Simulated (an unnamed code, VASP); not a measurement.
# Mo12HI in two plane-wave programs

Aim: how closely do two programs agree when they are given the same cell, functional and k mesh? The structure shown is the end of the VASP relaxation below.

Main program and level: unnamed code; plane waves, with VASP 6.6.1 beside it; single point at PBEsol.

### 1. The structure

The cell holds 14 atoms: 12 Mo, 1 I and 1 H. Cell: a = 5.442 Å, b = 5.442 Å, c = 24.169 Å, α = 90.0°, β = 90.0°, γ = 109.5°. It derives from Mo. HI (upright) over a hollow site of the (1 1 0) slab of Mo, cut from the database cell (so at first; earlier steps may have moved the atoms). Vacuum lies along c.

### 2. VASP: relaxation, PBEsol

This run makes the geometry at which the two programs are then compared.

Lines of VASP's logs that name or quote its potential files are left out.

The input, INCAR:

```
SYSTEM = Mo12HI
PREC = Normal
ENCUT = 300
EDIFF = 1E-05
NELM = 120
ISMEAR = 0
SIGMA = 0.1
LREAL = Auto
ALGO = Fast
GGA = PS
NBANDS = 54
LORBIT = 11
LWAVE = .FALSE.
LCHARG = .FALSE.
KPAR = 2
NCORE = 2
IBRION = 2
NSW = 70
ISIF = 2
EDIFFG = -0.05
POTIM = 0.25
MAXMIX = 40
IDIPOL = 3
LDIPOL = .TRUE.
DIPOL = 0.5 0.5 0.43
ISYM = 0
```

The input, POSCAR:

```
Mo12HI
1.0
    5.4421036374      0.0000000000      0.0000000000
   -1.8140345458      5.1308645145      0.0000000000
    0.0000000000      0.0000000000     24.1690590130
Mo I H
12 1 1
Selective dynamics
Direct
    0.2500000000      0.2500000000      0.2991428000  F F F
    0.2500000000      0.7500000000      0.2991428000  F F F
    0.7500000000      0.2500000000      0.2991428000  F F F
    0.7500000000      0.7500000000      0.2991428000  F F F
    0.4962403730      0.5063950691      0.3863982161  T T T
    0.5085041930      0.9913480574      0.3827889665  T T T
    0.9964797948      0.5030890245      0.3845115501  T T T
    0.9932863914      0.0036537024      0.3864566301  T T T
    0.7385564060      0.7617152888      0.4811721669  T T T
    0.7647050374      0.2680586788      0.4778090384  T T T
    0.2320928533      0.7354849844      0.4778842301  T T T
    0.2471535051      0.2528317487      0.4778416612  T T T
    0.9744925029      0.5252539063      0.5720285988  T T T
    0.7322185012      0.7676495264      0.5536843742  T T T
```

The input, KPOINTS:

```
Automatic mesh
0
Gamma
4 4 1
0 0 0
```

PAW data sets: Mo, I and H (PBE family, release 64).

On the command line:

```bash
> mpirun -np 4 vasp_std
```

Numbers of over 12 decimals in the logs are rounded to 6 here.

What it wrote:

```text
[banner, memory and clock lines left out]
running    4 mpi-ranks, on    1 nodes
 distrk:  each k-point on    2 cores,    2 groups
 distr:  one band on    2 cores,    1 groups

 POSCAR found type information on POSCAR MoI H
 POSCAR found :  3 types and      14 ions
|                                                                             |
|               ----> ADVICE to this user running VASP <----                  |
|                                                                             |
|     You enforced a specific xc type in the INCAR file but a different       |
|     [... a line on the potential file left out ...]
|     I HOPE YOU KNOW WHAT YOU ARE DOING!                                     |
|                                                                             |

 LDA part: xc-table for (Slater+PW92), standard interpolation
 POSCAR, INCAR and KPOINTS ok, starting setup
 FFT: planning ... GRIDC
 FFT: planning ... GRID_SOFT
 FFT: planning ... GRID
 WAVECAR not read
 entering main loop
       N       E                     dE             d eps       ncg     rms          rms(c)
DAV:   1     0.351593216002E+03    0.35159E+03   -0.21656E+04  1080   0.742E+02
DAV:   2    -0.100837935746E+03   -0.45243E+03   -0.43140E+03  1552   0.192E+02
DAV:   3    -0.145060078230E+03   -0.44222E+02   -0.42435E+02  1220   0.640E+01
DAV:   4    -0.148664396555E+03   -0.36043E+01   -0.35250E+01  1872   0.158E+01
DAV:   5    -0.148743477546E+03   -0.79081E-01   -0.78112E-01  1592   0.249E+00    0.506E+01
RMM:   6    -0.140788721384E+03    0.79548E+01   -0.31282E+01  1111   0.153E+01    0.212E+01
RMM:   7    -0.158526504065E+03   -0.17738E+02   -0.48435E+01  1258   0.175E+01    0.222E+01
RMM:   8    -0.154509520384E+03    0.40170E+01   -0.67946E+01  1365   0.172E+01    0.197E+01
RMM:   9    -0.136843559693E+03    0.17666E+02   -0.17616E+01  1191   0.106E+01    0.389E+00
RMM:  10    -0.136904101588E+03   -0.60542E-01   -0.50515E+00  1432   0.514E+00    0.281E+00
RMM:  11    -0.136814264666E+03    0.89837E-01   -0.69228E-01  1340   0.190E+00    0.203E+00
RMM:  12    -0.136798231545E+03    0.16033E-01   -0.49504E-01  1294   0.159E+00    0.143E+00
RMM:  13    -0.136785579985E+03    0.12652E-01   -0.18467E-01  1347   0.103E+00    0.782E-01
RMM:  14    -0.136773885147E+03    0.11695E-01   -0.62118E-02  1290   0.624E-01    0.454E-01
[...]
RMM:  22    -0.136774757142E+03   -0.14113E-03   -0.62240E-05   906   0.194E-02    0.234E-02
RMM:  23    -0.136775079895E+03   -0.32275E-03   -0.12696E-04  1182   0.274E-02    0.137E-02
RMM:  24    -0.136775212132E+03   -0.13224E-03   -0.25860E-05   732   0.143E-02    0.130E-02
RMM:  25    -0.136775273039E+03   -0.60907E-04   -0.98917E-06   675   0.834E-03    0.927E-03
RMM:  26    -0.136775305454E+03   -0.32415E-04   -0.73685E-06   667   0.640E-03    0.493E-03
RMM:  27    -0.136775324076E+03   -0.18621E-04   -0.51436E-06   610   0.514E-03    0.258E-03
RMM:  28    -0.136775347560E+03   -0.23484E-04   -0.62043E-06   660   0.551E-03    0.190E-03
RMM:  29    -0.136775351971E+03   -0.44116E-05   -0.28469E-06   494   0.392E-03
   1 F= -.13677535E+03 E0= -.13674515E+03  d E =-.136775E+03
[... from here on, the cycles between the ionic steps are left out ...]
  34 F= -.13870496E+03 E0= -.13867516E+03  d E =-.381714E-02
  35 F= -.13870999E+03 E0= -.13867981E+03  d E =-.884657E-02
  36 F= -.13871224E+03 E0= -.13868205E+03  d E =-.225845E-02
  37 F= -.13871236E+03 E0= -.13868216E+03  d E =-.237245E-02
  38 F= -.13871392E+03 E0= -.13868390E+03  d E =-.156368E-02
  39 F= -.13871443E+03 E0= -.13868451E+03  d E =-.206878E-02
  40 F= -.13871421E+03 E0= -.13868451E+03  d E =-.184895E-02
  41 F= -.13871454E+03 E0= -.13868471E+03  d E =-.218552E-02
  42 F= -.13871553E+03 E0= -.13868564E+03  d E =-.982628E-03
  43 F= -.13871683E+03 E0= -.13868691E+03  d E =-.228106E-02
  44 F= -.13871683E+03 E0= -.13868691E+03  d E =-.228615E-02
 curvature: -10.66 expect dE=-0.362E-02 dE for cont linesearch -0.114E-04
 trial: gam= 0.50168 g(F)=  0.339E-03 g(S)=  0.000E+00 ort =-0.516E-04 (trialstep = 0.298E+01)
 search vector abs. value=  0.913E-03
 bond charge predicted
       N       E                     dE             d eps       ncg     rms          rms(c)
DAV:   1    -0.138717331786E+03   -0.50236E-03   -0.30421E-01  1080   0.190E+00    0.134E-01
RMM:   2    -0.138717440394E+03   -0.10861E-03   -0.32975E-03  1089   0.202E-01    0.169E-01
RMM:   3    -0.138717390871E+03    0.49523E-04   -0.12753E-03  1227   0.962E-02    0.583E-02
RMM:   4    -0.138717428675E+03   -0.37803E-04   -0.34967E-04  1407   0.459E-02    0.481E-02
RMM:   5    -0.138717419789E+03    0.88861E-05   -0.77803E-05  1076   0.255E-02
  45 F= -.13871742E+03 E0= -.13868736E+03  d E =-.589419E-03
 trial-energy change:   -0.000589  1 .order   -0.000603   -0.000935   -0.000271
 step:   4.1998(harm=  4.1998)  dis= 0.00849  next Energy=  -138.717489 (dE=-0.658E-03)
 reached required accuracy - stopping structural energy minimisation
```

Parts of OUTCAR (step 2):

```text
ion  position               nearest neighbor table
   1  0.250  0.250  0.299-   5 2.64   8 2.64   2 2.72   2 2.72   3 2.72   3 2.72   7 3.05   6 3.06
                             4 3.14   4 3.14
   2  0.250  0.750  0.299-   6 2.56   7 2.59   1 2.72   1 2.72   4 2.72   4 2.72   5 3.03   8 3.10
                             3 3.14   3 3.14
   3  0.750  0.250  0.299-   6 2.56   7 2.59   4 2.72   4 2.72   1 2.72   1 2.72   8 3.03   5 3.10
                             2 3.14   2 3.14
   4  0.750  0.750  0.299-   5 2.63   8 2.63   3 2.72   3 2.72   2 2.72   2 2.72   6 2.95   7 3.01
                             1 3.14   1 3.14
   5  0.496  0.506  0.386-   6 2.62   4 2.63   1 2.64   7 2.71  12 2.72   7 2.73   9 2.77   6 2.83
                             2 3.03   3 3.10  11 3.12   8 3.12  10 3.16   8 3.16
   6  0.509  0.991  0.383-   2 2.56   3 2.56   8 2.62   5 2.62   5 2.83   8 2.83  10 2.84  11 2.84
                             4 2.95   1 3.06   9 3.13   7 3.14   7 3.14  12 3.27
   7  0.996  0.503  0.385-   3 2.59   2 2.59  10 2.69  11 2.69   8 2.71   5 2.71   5 2.73   8 2.73
                             4 3.01   1 3.05   6 3.14   6 3.14  12 3.17   9 3.28
   8  0.993  0.004  0.386-   6 2.62   4 2.63   1 2.64   7 2.71  12 2.72   7 2.73   9 2.77   6 2.83
                             3 3.03   2 3.10  10 3.11   5 3.12  11 3.16   5 3.16
   9  0.739  0.762  0.481-  14 1.75  10 2.71  11 2.71  11 2.74  10 2.74   8 2.77   5 2.77  13 3.04
                             6 3.13  12 3.14  12 3.14   7 3.28
  10  0.765  0.268  0.478-  12 2.65   7 2.69   9 2.71  13 2.72   9 2.74  12 2.79   6 2.84  11 2.94
                             8 3.11   5 3.16  11 3.35
  11  0.232  0.735  0.478-  12 2.66   7 2.69   9 2.71  13 2.72   9 2.74  12 2.79   6 2.84  10 2.94
                             5 3.12   8 3.16  10 3.35
  12  0.247  0.253  0.478-  10 2.65  11 2.66   8 2.72   5 2.72  11 2.79  10 2.79   9 3.14   9 3.14
                             7 3.17   6 3.27  13 3.32
  13  0.974  0.525  0.572-  14 2.20  11 2.72  10 2.72   9 3.04  12 3.32
  14  0.732  0.768  0.554-   9 1.75  13 2.20

 Found     10 irreducible k-points:

   k-points           NKPTS =     10   k-points in BZ     NKDIM =     10   number of bands    NBANDS=     54

   dimension x,y,z NGX =    24 NGY =   24 NGZ =  108
   dimension x,y,z NGXF=    48 NGYF=   48 NGZF=  216

   ENCUT  =  300.0 eV  22.05 Ry    4.70 a.u.   7.69  7.69 34.13*2*pi/ulx,y,z

   NELECT =      80.0000    total number of electrons

 k-points in reciprocal lattice and weights: Automatic mesh
   0.00000000  0.00000000  0.00000000       0.062
   0.25000000  0.00000000  0.00000000       0.125
   0.00000000  0.25000000  0.00000000       0.125
   0.50000000  0.00000000  0.00000000       0.062
   0.00000000  0.50000000  0.00000000       0.062
   0.25000000  0.25000000  0.00000000       0.125
   0.50000000  0.25000000  0.00000000       0.125
   0.25000000  0.50000000  0.00000000       0.125
  -0.25000000  0.25000000  0.00000000       0.125
   0.50000000  0.50000000  0.00000000       0.062

 dipolmoment           0.000000      0.000000     -0.113120 electrons x Angstroem

 average (electrostatic) potential at core
       1 -43.7896       2 -43.7781       3 -43.7779       4 -43.7899       5 -43.9925
       6 -43.9853       7 -43.9865       8 -43.9923       9 -43.8608      10 -43.8829
      11 -43.8833      12 -43.8480      13 -97.7442      14 -37.0491

 E-fermi :  -0.6315

 k-point     1 :       0.0000    0.0000    0.0000
  band No.  band energies     occupation
    ...
     32      -1.7064      2.00000
     33      -1.6591      2.00000
     34      -1.6132      2.00000
     35      -1.0603      2.00000
     36      -0.6243      0.91801
     37      -0.5370      0.18139
     38      -0.0259      0.00000
     39       0.1679      0.00000
     40       0.3492      0.00000
     41       0.6515      0.00000
    ...

 k-point     2 :       0.2500    0.0000    0.0000
  band No.  band energies     occupation
    ...
     34      -1.4360      2.00000
     35      -1.2461      2.00000
     36      -1.1256      2.00000
     37      -0.8924      1.99978
     38      -0.7694      1.94881
     39      -0.5545      0.27596
     40      -0.3844      0.00047
     41      -0.2132      0.00000
     42       0.0252      0.00000
     43       0.3332      0.00000
    ...

 k-point     3 :       0.0000    0.2500    0.0000
  band No.  band energies     occupation
    ...
     34      -1.4360      2.00000
     35      -1.2461      2.00000
     36      -1.1256      2.00000
     37      -0.8924      1.99978
     38      -0.7694      1.94880
     39      -0.5545      0.27578
     40      -0.3844      0.00047
     41      -0.2132      0.00000
     42       0.0252      0.00000
     43       0.3332      0.00000
    ...

  Total      -11.8853573    -13.3439212     -0.5200942     -2.0616522     -0.0308730      0.0472555
  in kB      -28.2166680    -31.6794005     -1.2347400     -4.8945063     -0.0732947      0.1121878
  external PRESSURE =     -20.3769362 kB  Pullay stress =       0.0000000 kB

  energy-cutoff  :      300.00
  volume of cell :      674.87
      direct lattice vectors                 reciprocal lattice vectors
     5.442103637  0.000000000  0.000000000     0.183752473  0.064966310  0.000000000
    -1.814034546  5.130864514  0.000000000     0.000000000  0.194898929  0.000000000
     0.000000000  0.000000000 24.169059013     0.000000000  0.000000000  0.041375214

 POSITION                                       TOTAL-FORCE (eV/Angst)
 -----------------------------------------------------------------------------------
      0.90702      1.28272      7.23000        -0.037576      0.026961     -0.111403
      0.00000      3.84815      7.23000         0.035637      0.027090      0.130372
      3.62807      1.28272      7.23000        -0.013899     -0.042957      0.130918
      2.72105      3.84815      7.23000         0.004727     -0.003079     -0.179408
      1.80972      2.57386      9.34639         0.002241     -0.013990      0.000522
      2.70312      0.01259      9.27073        -0.006631      0.006557     -0.000365
      4.53071      2.56862      9.30471        -0.004599      0.001399      0.012894
      5.43285      0.00139      9.34642         0.011877      0.002684     -0.000183
      2.68392      3.87443     11.41845         0.000471      0.000336     -0.004903
      3.60445      1.32218     11.48178        -0.003927      0.014932     -0.000436
     -0.04522      3.85713     11.48175        -0.014678     -0.001571     -0.000233
      0.96077      1.24467     11.47951        -0.012001      0.009055      0.021698
     -0.40785      2.21237     13.71078         0.017702     -0.012350     -0.009122
      1.34529      4.82098     12.48777         0.020655     -0.015067      0.009650
 -----------------------------------------------------------------------------------
    total drift:                                0.003108     -0.001979     -0.033650

  FREE ENERGIE OF THE ION-ELECTRON SYSTEM (eV)
  ---------------------------------------------------
  free  energy   TOTEN  =      -138.7174197886 eV

  energy  without entropy=     -138.6572945805  energy(sigma->0) =     -138.68735718

 reached required accuracy - stopping structural energy minimisation

 vacuum level on the upper side and lower side of the slab         3.287         4.008

 total charge
# of ion       s       p       d       tot
------------------------------------------
    1        0.512   0.421   4.341   5.274
    2        0.521   0.425   4.358   5.305
    3        0.521   0.425   4.358   5.305
    4        0.512   0.422   4.343   5.276
    5        0.539   0.595   4.440   5.574
    6        0.538   0.603   4.435   5.576
    7        0.538   0.598   4.431   5.566
    8        0.539   0.595   4.440   5.574
    9        0.512   0.467   4.380   5.360
   10        0.471   0.505   4.402   5.378
   11        0.471   0.505   4.402   5.378
   12        0.494   0.465   4.381   5.339
   13        1.507   2.730   0.050   4.287
   14        0.520   0.016   0.000   0.537
--------------------------------------------------
tot          8.196   8.772  52.762  69.730

[... 3 further parts left out ...]
```

The data set Mo keeps the semicore shell frozen, which is cheaper and a little less accurate.

(Part 1 of 2 ends here.)

[Lines on the potential files, build, host, timing and source positions are cut from VASP's logs without a mark.]

[Logs are printed without paths, hosts, clocks, repeated set-up lines and the standing remarks that a program may print on its own settings, such as how far it seeks lower states.]

[Hosts, paths, dates, database ids (printed as entryN), source tags and the programs' standing remarks are cut or masked in the printed files.]
